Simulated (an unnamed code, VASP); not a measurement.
# Cross-check of Ge (Germanium) between VASP and the unnamed code, part 2 of 2

Wanted: the spread between two codes on one cell, functional and k mesh. The cell is taken from a series of runs on this material, whose earlier steps may have relaxed, scaled, displaced or heated it; both programs get it as it stands.

VASP 6.6.1 and the unnamed code.

So far: The starting structure; the unnamed code: zone-centre phonons, PBEsol.

## Step 3: VASP: zone-centre phonons, PBEsol

Level of this step: PBEsol; plane waves and PAW (Ge_d) (VASP).

The same cell, functional, mesh and smearing now go to VASP, with its own data sets.

Lines of VASP's logs that name or quote its potential files are left out.

Input file INCAR:

```
SYSTEM = Ge
PREC = Accurate
ENCUT = 500
EDIFF = 1E-08
NELM = 120
ISMEAR = 1
SIGMA = 0.2
LREAL = .FALSE.
ALGO = Normal
GGA = PS
NBANDS = 20
LORBIT = 11
LWAVE = .FALSE.
LCHARG = .FALSE.
ISIF = 2
IBRION = 8
LASPH = .TRUE.
GGA_COMPAT = .FALSE.
KPAR = 2
```

Input file POSCAR:

```
Ge
1.0
    0.0000000000      2.8659820768      2.8659820768
    2.8659820768      0.0000000000      2.8659820768
    2.8659820768      2.8659820768      0.0000000000
Ge
2
Direct
    0.0000000000      0.0000000000      1.0000000000
    0.2500000000      0.2500000000      0.2500000000
```

Input file KPOINTS:

```
Automatic mesh
0
Gamma
16 16 16
0 0 0
```

Potentials, in the order of the species: Ge_d (PBE family, release 64).

Run with:

```console
> mpirun -np 2 vasp_std
```

Numbers of over 12 decimals in the logs are rounded to 6 here.

What it wrote:

```text
[banner, memory and clock lines left out]
running    2 mpi-ranks, on    1 nodes
 distrk:  each k-point on    1 cores,    2 groups
 distr:  one band on    1 cores,    1 groups

 POSCAR found type information on POSCAR Ge
 POSCAR found :  1 types and       2 ions
|                                                                             |
|               ----> ADVICE to this user running VASP <----                  |
|                                                                             |
|     You enforced a specific xc type in the INCAR file but a different       |
|     [... a line on the potential file left out ...]
|     I HOPE YOU KNOW WHAT YOU ARE DOING!                                     |
|                                                                             |

 LDA part: xc-table for (Slater+PW92), standard interpolation
 POSCAR, INCAR and KPOINTS ok, starting setup
 FFT: planning ... GRIDC
 FFT: planning ... GRID_SOFT
 FFT: planning ... GRID
 WAVECAR not read
 entering main loop
       N       E                     dE             d eps       ncg     rms          rms(c)
DAV:   1     0.178557867762E+03    0.17856E+03   -0.14558E+04  6256   0.369E+03
DAV:   2     0.156474814368E+02   -0.16291E+03   -0.15878E+03  5804   0.589E+02
DAV:   3    -0.916648112061E+01   -0.24814E+02   -0.24609E+02  6596   0.144E+02
DAV:   4    -0.998730143335E+01   -0.82082E+00   -0.82017E+00  6512   0.307E+01
DAV:   5    -0.100014062135E+02   -0.14105E-01   -0.14104E-01  6480   0.438E+00    0.308E+00
DAV:   6    -0.990931611210E+01    0.92090E-01   -0.33775E-02  7780   0.238E+00    0.176E+00
DAV:   7    -0.986498628399E+01    0.44330E-01   -0.55243E-02  6260   0.252E+00    0.154E-01
DAV:   8    -0.986592395676E+01   -0.93767E-03   -0.67538E-03  6524   0.124E+00    0.466E-02
DAV:   9    -0.986600641384E+01   -0.82457E-04   -0.30791E-04  7152   0.291E-01    0.127E-02
DAV:  10    -0.986602540389E+01   -0.18990E-04   -0.28003E-05  6408   0.480E-02    0.510E-03
DAV:  11    -0.986602628258E+01   -0.87869E-06   -0.66527E-06  7896   0.425E-02    0.188E-03
DAV:  12    -0.986602598038E+01    0.30221E-06   -0.11866E-06  7608   0.205E-02    0.282E-04
DAV:  13    -0.986602593595E+01    0.44422E-07   -0.31244E-08  6352   0.187E-03    0.108E-04
DAV:  14    -0.986602592718E+01    0.87703E-08   -0.24087E-09  3760   0.884E-04
   1 F= -.98660259E+01 E0= -.98660323E+01  d E =0.191728E-04
 Linear response reoptimize wavefunctions to high precision
DAV:   1    -0.986602592932E+01   -0.21355E-08   -0.41984E-10  3804   0.262E-04
DAV:   2    -0.986602592930E+01    0.24556E-10   -0.11031E-10  3316   0.133E-04
 Linear response DOF=           1
 Linear response progress:
  Degree of freedom:   1/  1
       N       E                     dE             d eps       ncg     rms          rms(c)
RMM:   1    -0.186905700158E+00   -0.18691E+00    0.81778E+00 30438   0.444E+01
RMM:   2    -0.194012018875E+00   -0.71063E-02   -0.12626E-02 40342   0.104E+00    0.710E-02
RMM:   3    -0.194019759306E+00   -0.77404E-05   -0.89407E-04 42502   0.307E-01    0.410E-02
RMM:   4    -0.193913405137E+00    0.10635E-03   -0.59816E-05 45308   0.785E-02    0.444E-03
RMM:   5    -0.193912959313E+00    0.44582E-06   -0.19893E-06 43825   0.176E-02    0.224E-03
RMM:   6    -0.193918792191E+00   -0.58329E-05   -0.33431E-07 44348   0.486E-03    0.296E-04
RMM:   7    -0.193917824675E+00    0.96752E-06   -0.93673E-08 45600   0.155E-03    0.182E-04
RMM:   8    -0.193916750105E+00    0.10746E-05   -0.63384E-08 46150   0.573E-04    0.408E-05
RMM:   9    -0.193916697407E+00    0.52698E-07   -0.74929E-09 46581   0.237E-04    0.187E-05
RMM:  10    -0.193916861813E+00   -0.16441E-06   -0.26597E-08 47077   0.105E-04    0.578E-06
RMM:  11    -0.193916899246E+00   -0.37433E-07   -0.25817E-08 47875   0.558E-05    0.276E-06
RMM:  12    -0.193916918123E+00   -0.18877E-07   -0.14623E-08 47431   0.349E-05    0.178E-06
RMM:  13    -0.193916933822E+00   -0.15699E-07   -0.83400E-09 44296   0.263E-05    0.383E-07
RMM:  14    -0.193916936316E+00   -0.24948E-08   -0.38185E-09 36427   0.217E-05    0.773E-08
 first order change of Fermi-energy   0.72287E-04
 force on displaced ion       1 direction 1 :  -9.883  -0.000  -0.000
 Linear response finished
```

Parts of OUTCAR (step 3):

```text
ion  position               nearest neighbor table
   1  0.000  0.000  0.000-   2 2.48   2 2.48   2 2.48   2 2.48
   2  0.250  0.250  0.250-   1 2.48   1 2.48   1 2.48   1 2.48

  LATTYP: Found a face centered cubic cell.
 ALAT       =     5.7319641536

 Subroutine GETGRP returns: Found 48 space group operations
 (whereof 24 operations were pure point group operations)

The static configuration has the point symmetry T_d .
 The point group associated with its full space group is O_h .

 Found    145 irreducible k-points:

   k-points           NKPTS =    145   k-points in BZ     NKDIM =    145   number of bands    NBANDS=     20

   dimension x,y,z NGX =    30 NGY =   30 NGZ =   30
   dimension x,y,z NGXF=    60 NGYF=   60 NGZF=   60

   ENCUT  =  500.0 eV  36.75 Ry    6.06 a.u.   7.39  7.39  7.39*2*pi/ulx,y,z

   NELECT =      28.0000    total number of electrons

 k-points in reciprocal lattice and weights: Automatic mesh
   0.00000000  0.00000000  0.00000000       0.000
   0.06250000  0.00000000  0.00000000       0.002
   0.12500000  0.00000000  0.00000000       0.002
   0.18750000  0.00000000  0.00000000       0.002
   0.25000000  0.00000000  0.00000000       0.002
   0.31250000  0.00000000  0.00000000       0.002
   0.37500000  0.00000000  0.00000000       0.002
   0.43750000  0.00000000  0.00000000       0.002
   0.50000000  0.00000000  0.00000000       0.001
[...]
-0.31250000  0.50000000  0.18750000       0.003
  -0.25000000  0.50000000  0.25000000       0.001

 average (electrostatic) potential at core
       1 -74.5035       2 -74.5035

  Total       -0.5816203     -0.5816203     -0.5816203     -0.0000000      0.0000000     -0.0000000
  in kB      -19.7924582    -19.7924582    -19.7924582     -0.0000000      0.0000000     -0.0000000
  external PRESSURE =     -19.7924582 kB  Pullay stress =       0.0000000 kB

  energy-cutoff  :      500.00
  volume of cell :       47.08
      direct lattice vectors                 reciprocal lattice vectors
     0.000000000  2.865982077  2.865982077    -0.174460268  0.174460268  0.174460268
     2.865982077  0.000000000  2.865982077     0.174460268 -0.174460268  0.174460268
     2.865982077  2.865982077  0.000000000     0.174460268  0.174460268 -0.174460268

 POSITION                                       TOTAL-FORCE (eV/Angst)
 -----------------------------------------------------------------------------------
      0.00000      0.00000      0.00000         0.000000      0.000000     -0.000000
      1.43299      1.43299      1.43299        -0.000000     -0.000000      0.000000
 -----------------------------------------------------------------------------------
    total drift:                                0.000000     -0.000000      0.000000

 Eigenvectors and eigenvalues of the dynamical matrix
 ----------------------------------------------------

   1 f  =    8.156471 THz    51.248616 2PiTHz  272.070574 cm-1    33.732437 meV
             X         Y         Z           dx          dy          dz
      0.000000  0.000000  0.000000     0.000000   -0.707107    0.000000
      1.432991  1.432991  1.432991     0.000000    0.707107    0.000000

   2 f  =    8.156471 THz    51.248616 2PiTHz  272.070574 cm-1    33.732437 meV
             X         Y         Z           dx          dy          dz
      0.000000  0.000000  0.000000    -0.707107    0.000000    0.000000
      1.432991  1.432991  1.432991     0.707107    0.000000    0.000000

   3 f  =    8.156471 THz    51.248616 2PiTHz  272.070574 cm-1    33.732437 meV
             X         Y         Z           dx          dy          dz
      0.000000  0.000000  0.000000     0.000000    0.000000   -0.707107
      1.432991  1.432991  1.432991     0.000000    0.000000    0.707107

   4 f  =    0.000000 THz     0.000000 2PiTHz    0.000000 cm-1     0.000000 meV
             X         Y         Z           dx          dy          dz
      0.000000  0.000000  0.000000     0.707107    0.000000    0.000000
      1.432991  1.432991  1.432991     0.707107    0.000000    0.000000

   5 f  =    0.000000 THz     0.000000 2PiTHz    0.000000 cm-1     0.000000 meV
             X         Y         Z           dx          dy          dz
      0.000000  0.000000  0.000000     0.000000    0.707107    0.000000
      1.432991  1.432991  1.432991     0.000000    0.707107    0.000000

   6 f  =    0.000000 THz     0.000000 2PiTHz    0.000000 cm-1     0.000000 meV
             X         Y         Z           dx          dy          dz
      0.000000  0.000000  0.000000     0.000000    0.000000    0.707107
      1.432991  1.432991  1.432991     0.000000    0.000000    0.707107

 ELASTIC MODULI CONTR FROM IONIC RELAXATION (kBar)
 Direction    XX          YY          ZZ          XY          YZ          ZX
 --------------------------------------------------------------------------------
 XX          -0.0000      0.0000      0.0000      0.0000     -0.0000      0.0000
 YY           0.0000     -0.0000      0.0000      0.0000      0.0000      0.0000
 ZZ           0.0000      0.0000     -0.0000     -0.0000      0.0000      0.0000
 XY           0.0000      0.0000     -0.0000   -169.6888      0.0000      0.0000
 YZ          -0.0000      0.0000      0.0000      0.0000   -169.6888      0.0000
 ZX           0.0000      0.0000      0.0000      0.0000      0.0000   -169.6888
 --------------------------------------------------------------------------------
```

## Step 4: Side by side

Known differences besides the potentials themselves: VASP's run holds the zone centre alone; the cutoff is 420 eV in the unnamed code and 500 eV in VASP; the unnamed code makes its cores anew for this functional, VASP keeps those of its PBE data sets. Total energies have different zeros and are not compared.

Both answers:

| quantity | unnamed code | VASP | difference |
| --- | --- | --- | --- |
| optical mode 1 to 3 (cm⁻¹) | 272.4 | 272.1 | +0.14 % |

Modes are paired by rising frequency, not by their patterns, so a pair may set unlike modes beside each other; they are those without the splitting of longitudinal modes.

## Step 5: Summary of results

| Quantity | Value |
| --- | --- |
| r.m.s. difference of the optical zone-centre modes, each program's sorted by frequency (zone-centre phonons, PBEsol) | 0.37 cm⁻¹ |

In words: The r.m.s. difference of the optical zone-centre modes, each program's sorted by frequency is 0.37 cm⁻¹ (zone-centre phonons, PBEsol). Such differences can come from data sets, numerical settings and the points named under the comparisons, not from the functional's error against experiment.

[Lines on the potential files, build, host, timing and source positions are cut from VASP's logs without a mark.]

[Logs are printed without paths, hosts, clocks, repeated set-up lines and the standing remarks that a program may print on its own settings, such as how far it seeks lower states.]

[Hosts, paths, dates, database ids (printed as entryN), source tags and the programs' standing remarks are cut or masked in the printed files.]

[VASP runs that did not converge can be left out without a line of their own.]
